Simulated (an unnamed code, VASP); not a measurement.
# Al2O3 (amorphous Al2O3) in two plane-wave programs

One calculation is typed for both programs; each brings its own data sets. How far apart do they land? The cell is taken from a series of runs on this material, whose earlier steps may have relaxed, scaled, displaced or heated it; both programs get it as it stands.

Program: the unnamed code. Level of theory: plane waves, with VASP 6.6.1 beside it; PBE. Results are calculated unless marked as measured.

## 1. Starting point

The cell holds 155 atoms: 62 Al and 93 O. Its edges and angles: a = 12.051 Å, b = 12.051 Å, c = 12.051 Å, α = 90.0°, β = 90.0°, γ = 90.0°. As first built, before any earlier steps moved the atoms or strained the cell (in the runner's words): 155 atoms (62 Al, 93 O) placed at random at 3 g/cm^3, melted at 5000 K for 10 ps at fixed volume with the Morse and Coulomb pair potential with partial charges (Pedone, Malavasi, Menziani, Cormack and Segre, J. Phys. Chem. B 110, 11780 (2006)). Quenched from 5000 K to 300 K at 20 K/ps and fixed volume, held 5 ps, then minimised at fixed cell.

## 2. The unnamed code: single point, PBE

The unnamed code runs on its default PAW (the set named soft_2) files.

With cell and atoms fixed, the geometry can't cause a difference; cores, projectors, grids and the points listed under the comparison can.

input.yaml

```yaml
crystal:
  lattice:
    - [12.051, 0.0, 0.0]
    - [0.0, 12.051, 0.0]
    - [0.0, 0.0, 12.051]
  atoms:
    - { symbol: Al, position: [0.34765, 0.75164, 0.57978] }
    - { symbol: Al, position: [0.82014, 0.85565, 0.52711] }
    - { symbol: Al, position: [0.44798, 0.136, 0.71486] }
    - { symbol: Al, position: [0.8085, 0.32935, 0.6335] }
    - { symbol: Al, position: [0.97329, 0.68716, 0.40387] }
    - { symbol: Al, position: [0.5418, 0.5461, 0.92402] }
    - { symbol: Al, position: [0.66475, 0.38447, 0.47342] }
    - { symbol: Al, position: [0.84874, 0.93052, 0.05289] }
    - { symbol: Al, position: [0.20078, 0.11652, 0.81684] }
    - { symbol: Al, position: [0.77646, 0.8539, 0.81051] }
    - { symbol: Al, position: [0.80758, 0.29725, 0.91324] }
    - { symbol: Al, position: [0.16615, 0.51759, 0.94178] }
    - { symbol: Al, position: [0.27568, 0.50384, 0.5597] }
    - { symbol: Al, position: [0.31887, 0.88774, 0.16501] }
    - { symbol: Al, position: [0.15752, 0.392, 0.37818] }
    - { symbol: Al, position: [0.76263, 0.87261, 0.29829] }
    - { symbol: Al, position: [0.40898, 0.74938, 0.82111] }
    - { symbol: Al, position: [0.42108, 0.345, 0.34861] }
    - { symbol: Al, position: [0.37108, 0.66132, 0.05609] }
    - { symbol: Al, position: [0.58823, 0.89571, 0.92019] }
    - { symbol: Al, position: [0.26325, 0.37006, 0.77153] }
    - { symbol: Al, position: [0.54387, 0.9467, 0.168] }
    - { symbol: Al, position: [0.97527, 0.7506, 0.67304] }
    - { symbol: Al, position: [0.85048, 0.07997, 0.84712] }
    - { symbol: Al, position: [0.41022, 0.60069, 0.34502] }
    - { symbol: Al, position: [0.05195, 0.17379, 0.43789] }
    - { symbol: Al, position: [0.01344, 0.49125, 0.57885] }
    - { symbol: Al, position: [0.3921, 0.01372, 0.93452] }
    - { symbol: Al, position: [0.22298, 0.82413, 0.93332] }
    - { symbol: Al, position: [0.66198, 0.64957, 0.4424] }
[... 119 atom lines left out ...]
    - { symbol: O, position: [0.53607, 0.67691, 0.37041] }
    - { symbol: O, position: [0.25674, 0.57088, 0.04873] }
    - { symbol: O, position: [0.54535, 0.3147, 0.43002] }
    - { symbol: O, position: [0.37416, 0.52884, 0.46161] }
    - { symbol: O, position: [0.5103, 0.84746, 0.51585] }
    - { symbol: O, position: [0.52297, 0.01286, 0.66818] }
kpoints:
  mp_grid: { grid: [1, 1, 1] }
hamiltonian:
  xc: pbe
scf:
  occupations: { method: fixed }
output:
  forces: true
  stress: true
  populations: true
  dos:
    method: { smearing: { sigma: 0.08 } }
    de: 0.1
    projected: { site_lists: { Al: [Al], O: [O] } }
  eigenvalues: true
  write_density: true
  write_potential: true
  volumetric_format: npy
```

Launch:

```
$ dft run input.yaml --threads 8 --pin off --max-ram 15872MiB --backend cpu --events-out ev --progress --plain --runs-dir out
```

Numbers of over 12 decimals in the logs are rounded to 6 here.

Log:

```text
Engine: dft, aarch64-unknown-linux-gnu
Pseudopotentials: kind: paw
Pseudopotential: Al, paw, valence charge 3, recommended cutoff 420 eV (normal), Al.paw
Pseudopotential: O, paw, valence charge 6, recommended cutoff 420 eV (normal), O.paw
Functional definition: PBE
  parameter kappa = 0.804
  parameter beta = 0.066725
  exchange = pbe_x(kappa = kappa, mu = beta*pi^2/3)
  correlation = pbe_c(beta = beta)
Crystal: 155 atoms, lattice volume = 1750.126 Å³
Basis set: ecut = 420 eV, 34265 PW (Γ), exchange–correlation on 162×162×162 points (8 copies of the dense FFT grid, shifted against one another)
Bands: 527, of which v1, the nominal top of the filled ones, is band 372 counted from 1 (371 counted from 0)
Symmetry: 1 space group operations
Space group: P1 (ITA 1), of the structure as read, at distance tolerance 1.2e-4 Å
k-points: 1
Non-local potential: Al, projectors of the file, l = 0: 2, l = 1: 2, l = 2: 1
Non-local potential: O, projectors of the file, l = 0: 2, l = 1: 2, l = 2: 1
PAW form: soft (Blöchl's): semilocal exchange-correlation on the pseudo side does not see the compensation charge
PAW one-centre angular grid: Al, 110 points (default); XC on 64 Gauss nodes
PAW one-centre angular grid: O, 110 points (default); XC on 64 Gauss nodes
Initial density: superposition of atomic densities (neutral atoms: chi_scale 0, normalization atom), corrected by the library's trained network
Initial wavefunctions: pseudopotential atomic-orbital guess
Functional: x = pbe(κ = 0.804, μ = 0.219515), c = pbe(β = 0.066725)
SCF iter   1: F=—  HF=-86303.765522 eV  |F-HF|=—  |Δ(HF+E_count)|=         —  Δρ=2.28e-3  dr2=1.50e-1  ethr=1.77e-3  ⟨swp⟩=5.0  Hψ=1912  notcnv=0  defer=151
preconditioner: auto → Resta (q_TF=auto, 2.366 Å⁻¹)  ε∞=3.4  [insulator: Δε(μ)=3.226 eV  Ē_g=15.580 eV  n_scr=388 (ndim 8)  ℏωp=24.2 eV  f_vac=0.046  ε∞_Penn≈3.4]
SCF iter   2: F=—  HF=-86303.746586 eV  |F-HF|=—  |Δ(HF+E_count)|=   1.89e-2  Δρ=1.26e-3  dr2=3.81e-2  ethr=2.01e-5  ⟨swp⟩=2.0  Hψ=981  notcnv=0  defer=153
SCF iter   3: F=—  HF=-86303.748083 eV  |F-HF|=—  |Δ(HF+E_count)|=   1.50e-3  Δρ=5.91e-4  dr2=9.85e-3  ethr=5.12e-6  ⟨swp⟩=2.0  Hψ=683  notcnv=0  defer=153
SCF iter   4: F=—  HF=-86303.747149 eV  |F-HF|=—  |Δ(HF+E_count)|=   9.34e-4  Δρ=1.78e-4  dr2=5.80e-4  ethr=1.32e-6  ⟨swp⟩=2.0  Hψ=663  notcnv=0  defer=153
SCF iter   5: F=—  HF=-86303.747269 eV  |F-HF|=—  |Δ(HF+E_count)|=   1.20e-4  Δρ=1.26e-4  dr2=2.19e-4  ethr=7.79e-8  ⟨swp⟩=2.0  Hψ=704  notcnv=0  defer=152
SCF iter   6: F=—  HF=-86303.747231 eV  |F-HF|=—  |Δ(HF+E_count)|=   3.78e-5  Δρ=2.69e-5  dr2=1.33e-5  ethr=2.94e-8  ⟨swp⟩=2.0  Hψ=704  notcnv=0  defer=148
SCF iter   7: F=—  HF=-86303.752222 eV  |F-HF|=—  |Δ(HF+E_count)|=   4.99e-3  Δρ=1.38e-5  dr2=2.59e-6  ethr=1.79e-9  ⟨swp⟩=2.0  Hψ=899  notcnv=0  defer=148
SCF iter   8: F=—  HF=-86303.752223 eV  |F-HF|=—  |Δ(HF+E_count)|=   1.57e-6  Δρ=7.84e-6  dr2=8.68e-7  ethr=3.47e-10  ⟨swp⟩=2.0  Hψ=741  notcnv=0  defer=148
SCF iter   9: F=-86303.752224 eV  HF=-86303.752224 eV  |F-HF|=7.36e-9  |Δ(HF+E_count)|=   1.57e-7  Δρ=2.31e-6  dr2=6.94e-8  ethr=1.34e-11  ⟨swp⟩=20.0  Hψ=5189  notcnv=0
SCF 1 converged in 9 iterations: F = -86303.752224 eV  dr2 = 6.94e-8
  greatest PAW one-centre occupation: 0.864 electrons in one spin orbital (limit 2), on the O atom at site 62 (counted from 0), in its partial waves of l = 0
SCF converged after 9 iterations
Free energy (F): -86303.752224 eV
Harris-Foulkes:  -86303.752224 eV  (|F-HF|=7.36e-9)
Internal energy: -86303.752224 eV  (E = F + TS)
E sigma→0 (E₀):  -86303.752224 eV
Fermi energy:    5.221867 eV
--- Per-component energies (eV) ---
  E_band       = -1402.963035
  E_kinetic    = 18163.550581
  E_local      = -41641.369016  (includes V_loc(G=0)·N_el)
  E_nonlocal   = 5070.398423
  E_hartree    = 15664.168407
  E_xc         = -9435.319430
  E_vxc        = -10694.476268  (∫ρ·V_xc dr)
  E_paw        = -43751.292741  (= ΣΔE_a)
  E_vpaw       = -3629.626317  (= ΣTr[D̂ρ^β])
  E_aug_tail   = 0.234754  (compensation charges beyond the density's cutoff)
  E_ewald      = -30374.123201
  E_smearing   = -0.000000  (= −TS)
  E_closure    = 0.000000  (closes the sum)
  Σ components = -86303.752224   (vs F -86303.752224, Δ=0.00e0)
--- Forces (eV/Å), atoms counted from 1 ---
  atom   1  Al    -0.32252250     0.26227807    -0.00228800
  atom   2  Al     0.74059184     0.00291475     0.19844148
  atom   3  Al     0.02145138     0.19242487    -0.19061780
  atom   4  Al    -0.35715017     0.16978558     0.12392894
  atom   5  Al     0.15593336     0.23370849    -0.21775816
  atom   6  Al     0.50901853    -0.18680807     0.45200079
  atom   7  Al     0.11386509     0.03145641     0.03406398
  atom   8  Al    -0.44812364     0.57767757    -0.37899785
  atom   9  Al    -0.20391176     0.04936782    -0.12422368
  atom  10  Al    -0.17623045     0.28683055     0.09200641
[...]
-0.864866       2.699279       0.763354
       -0.862111       0.763372       2.764645
  P = ⅓ Tr σ = 3.4758 GPa (34.758 kbar)
--- Band table (eV) ---
  k-point 0: bands = [... 368 lower, 4.8734, 5.0183, 5.0733, 5.2219, 8.3653, 9.8149, 9.9421, 10.0037, ... 151 higher]
--- Löwdin populations: 155 sites ---
  site symbol       q [e]
     0     Al      1.6181
     1     Al      1.6869
     2     Al      1.6349
     3     Al      1.5871
     4     Al      1.6516
     5     Al      1.5941
     6     Al      1.5784
     7     Al      1.6348
     8     Al      1.6399
     9     Al      1.6599
    10     Al      1.6280
    11     Al      1.6306
    12     Al      1.6139
    13     Al      1.6029
    14     Al      1.6122
    15     Al      1.6820
    16     Al      1.6037
    17     Al      1.6016
    18     Al      1.6078
    19     Al      1.6831
    20     Al      1.6392
    21     Al      1.6664
    22     Al      1.6491
    23     Al      1.6083
[...]
147      O      6.8343
   148      O      6.8328
   149      O      6.8363
   150      O      6.8430
   151      O      6.8304
   152      O      6.8812
   153      O      6.8213
   154      O      6.8443
  spilling = 0.008352 (of n_electrons = 744.000000)
```

Run time: 22 s. Hardware: 8 threads of Arm Neoverse V2, shared host; peak memory 2.5 GiB.

## 3. VASP: single point, PBE

The same cell, functional and mesh now go to VASP, with its own data sets.

Lines of VASP's logs that name or quote its potential files are left out.

INCAR

```
SYSTEM = Al2O3
PREC = Accurate
ENCUT = 600
EDIFF = 1E-06
NELM = 120
ISMEAR = 0
SIGMA = 0.01
LREAL = Auto
ALGO = Normal
GGA = PE
NBANDS = 480
LORBIT = 11
LWAVE = .FALSE.
LCHARG = .FALSE.
ISIF = 2
LASPH = .TRUE.
GGA_COMPAT = .FALSE.
EFERMI = MIDGAP
```

POSCAR

```
Al2O3
1.0
   12.0510000000      0.0000000000      0.0000000000
    0.0000000000     12.0510000000      0.0000000000
    0.0000000000      0.0000000000     12.0510000000
Al O
62 93
Direct
    0.3476500000      0.7516400000      0.5797800000
    0.8201400000      0.8556500000      0.5271100000
    0.4479800000      0.1360000000      0.7148600000
    0.8085000000      0.3293500000      0.6335000000
    0.9732900000      0.6871600000      0.4038700000
    0.5418000000      0.5461000000      0.9240200000
    0.6647500000      0.3844700000      0.4734200000
    0.8487400000      0.9305200000      0.0528900000
    0.2007800000      0.1165200000      0.8168400000
    0.7764600000      0.8539000000      0.8105100000
    0.8075800000      0.2972500000      0.9132400000
    0.1661500000      0.5175900000      0.9417800000
    0.2756800000      0.5038400000      0.5597000000
    0.3188700000      0.8877400000      0.1650100000
    0.1575200000      0.3920000000      0.3781800000
    0.7626300000      0.8726100000      0.2982900000
    0.4089800000      0.7493800000      0.8211100000
    0.4210800000      0.3450000000      0.3486100000
    0.3710800000      0.6613200000      0.0560900000
    0.5882300000      0.8957100000      0.9201900000
    0.2632500000      0.3700600000      0.7715300000
    0.5438700000      0.9467000000      0.1680000000
    0.9752700000      0.7506000000      0.6730400000
    0.8504800000      0.0799700000      0.8471200000
    0.4102200000      0.6006900000      0.3450200000
    0.0519500000      0.1737900000      0.4378900000
    0.0134400000      0.4912500000      0.5788500000
    0.3921000000      0.0137200000      0.9345200000
    0.2229800000      0.8241300000      0.9333200000
    0.6619800000      0.6495700000      0.4424000000
[... 119 atom lines left out ...]
    0.5360700000      0.6769100000      0.3704100000
    0.2567400000      0.5708800000      0.0487300000
    0.5453500000      0.3147000000      0.4300200000
    0.3741600000      0.5288400000      0.4616100000
    0.5103000000      0.8474600000      0.5158500000
    0.5229700000      0.0128600000      0.6681800000
```

KPOINTS

```
Automatic mesh
0
Gamma
1 1 1
0 0 0
```

Potentials, in the order of the species: Al and O (PBE family, release 64).

Launch:

```
$ export OMP_NUM_THREADS=3
$ mpirun -np 1 vasp_gam
```

Log:

```text
[banner, memory and clock lines left out]
running    1 mpi-ranks, on    1 nodes
[...]
Offloading initialized ...    1 GPUs detected
[...]
LDA part: xc-table for (Slater+PW92), standard interpolation
 POSCAR, INCAR and KPOINTS ok, starting setup
[...]
entering main loop
       N       E                     dE             d eps       ncg     rms          rms(c)
DAV:   1     0.691185821957E+04    0.69119E+04   -0.46868E+05   960   0.171E+03
DAV:   2    -0.667638504560E+03   -0.75795E+04   -0.73219E+04  1200   0.381E+02
DAV:   3    -0.129288050764E+04   -0.62524E+03   -0.62090E+03  1128   0.114E+02
DAV:   4    -0.130496630546E+04   -0.12086E+02   -0.12035E+02  1120   0.174E+01
[...]
DAV:  16    -0.113457159718E+04    0.13048E-04   -0.16012E-04  1104   0.364E-02    0.180E-02
DAV:  17    -0.113457159567E+04    0.15087E-05   -0.75722E-05  1144   0.173E-02    0.889E-03
DAV:  18    -0.113457159616E+04   -0.48276E-06   -0.97253E-06  1104   0.530E-03
   1 F= -.11345716E+04 E0= -.11345716E+04  d E =0.000000E+00
```

OUTCAR, selected parts (step 3):

```text
  FREE ENERGIE OF THE ION-ELECTRON SYSTEM (eV)
  ---------------------------------------------------
  free  energy   TOTEN  =     -1134.5715961561 eV

  energy  without entropy=    -1134.5715961561  energy(sigma->0) =    -1134.57159616
```

The run ends at a pressure of 3.20 GPa, with forces up to 1.6 eV/Å.

## 4. Comparison

Known differences besides the potentials themselves: fixed occupations in the unnamed code, narrow Gaussian smearing in VASP; the cutoff is 420 eV in the unnamed code and 600 eV in VASP (PREC = Accurate, projectors in real space). Total energies have different zeros and are not compared.

Compared:

| quantity | unnamed code | VASP | difference |
| --- | --- | --- | --- |
| pressure (GPa) | 3.48 | 3.20 | +0.28 |
| gap on the k mesh (eV) | 3.143 | 3.140 | +0.003 |

Forces on 10 of the 155 atoms, those with the largest forces and the largest differences (eV/Å; atoms numbered as in POSCAR):

| atom | unnamed code x, y, z | VASP x, y, z |
| --- | --- | --- |
| Al40 | -0.272, -0.269, -0.159 | -0.233, -0.252, -0.169 |
| Al53 | 0.195, -0.032, -0.199 | 0.173, -0.057, -0.163 |
| Al58 | 0.146, 0.168, 0.747 | 0.175, 0.208, 0.757 |
| O74 | -0.805, -0.850, 0.551 | -0.826, -0.870, 0.560 |
| O79 | 0.761, -1.104, 0.787 | 0.778, -1.106, 0.792 |
| O106 | -0.827, -1.318, 0.102 | -0.839, -1.349, 0.105 |
| O119 | 1.270, 0.101, -0.622 | 1.289, 0.104, -0.629 |
| O129 | -0.218, -0.854, -1.010 | -0.236, -0.877, -1.033 |
| O141 | 1.534, -0.323, 0.235 | 1.567, -0.322, 0.232 |
| O144 | -0.199, -1.150, -0.645 | -0.201, -1.184, -0.645 |

The forces differ by 11 meV/Å r.m.s., which is 2.7 % of the r.m.s. force of 0.426 eV/Å (both taken over all components). A gap on the mesh is an upper bound, since the band edges may lie between its points.

## 5. Outcome

```
r.m.s. force difference (single point, PBE) : 2.7 % of the r.m.s. force
```

**Reading.** The r.m.s. force difference is 2.7 % of the r.m.s. force (single point, PBE), within the 3 % picked in this series as the mark of a large difference. Such differences can come from data sets, numerical settings and the points named under the comparisons, not from the functional's error against experiment.

[Lines on the potential files, build, host, timing and source positions are cut from VASP's logs without a mark.]

[Logs are printed without paths, hosts, clocks, repeated set-up lines and the standing remarks that a program may print on its own settings, such as how far it seeks lower states.]

[Hosts, paths, dates, database ids (printed as entryN), source tags and the programs' standing remarks are cut or masked in the printed files.]

[VASP runs that did not converge can be left out without a line of their own.]
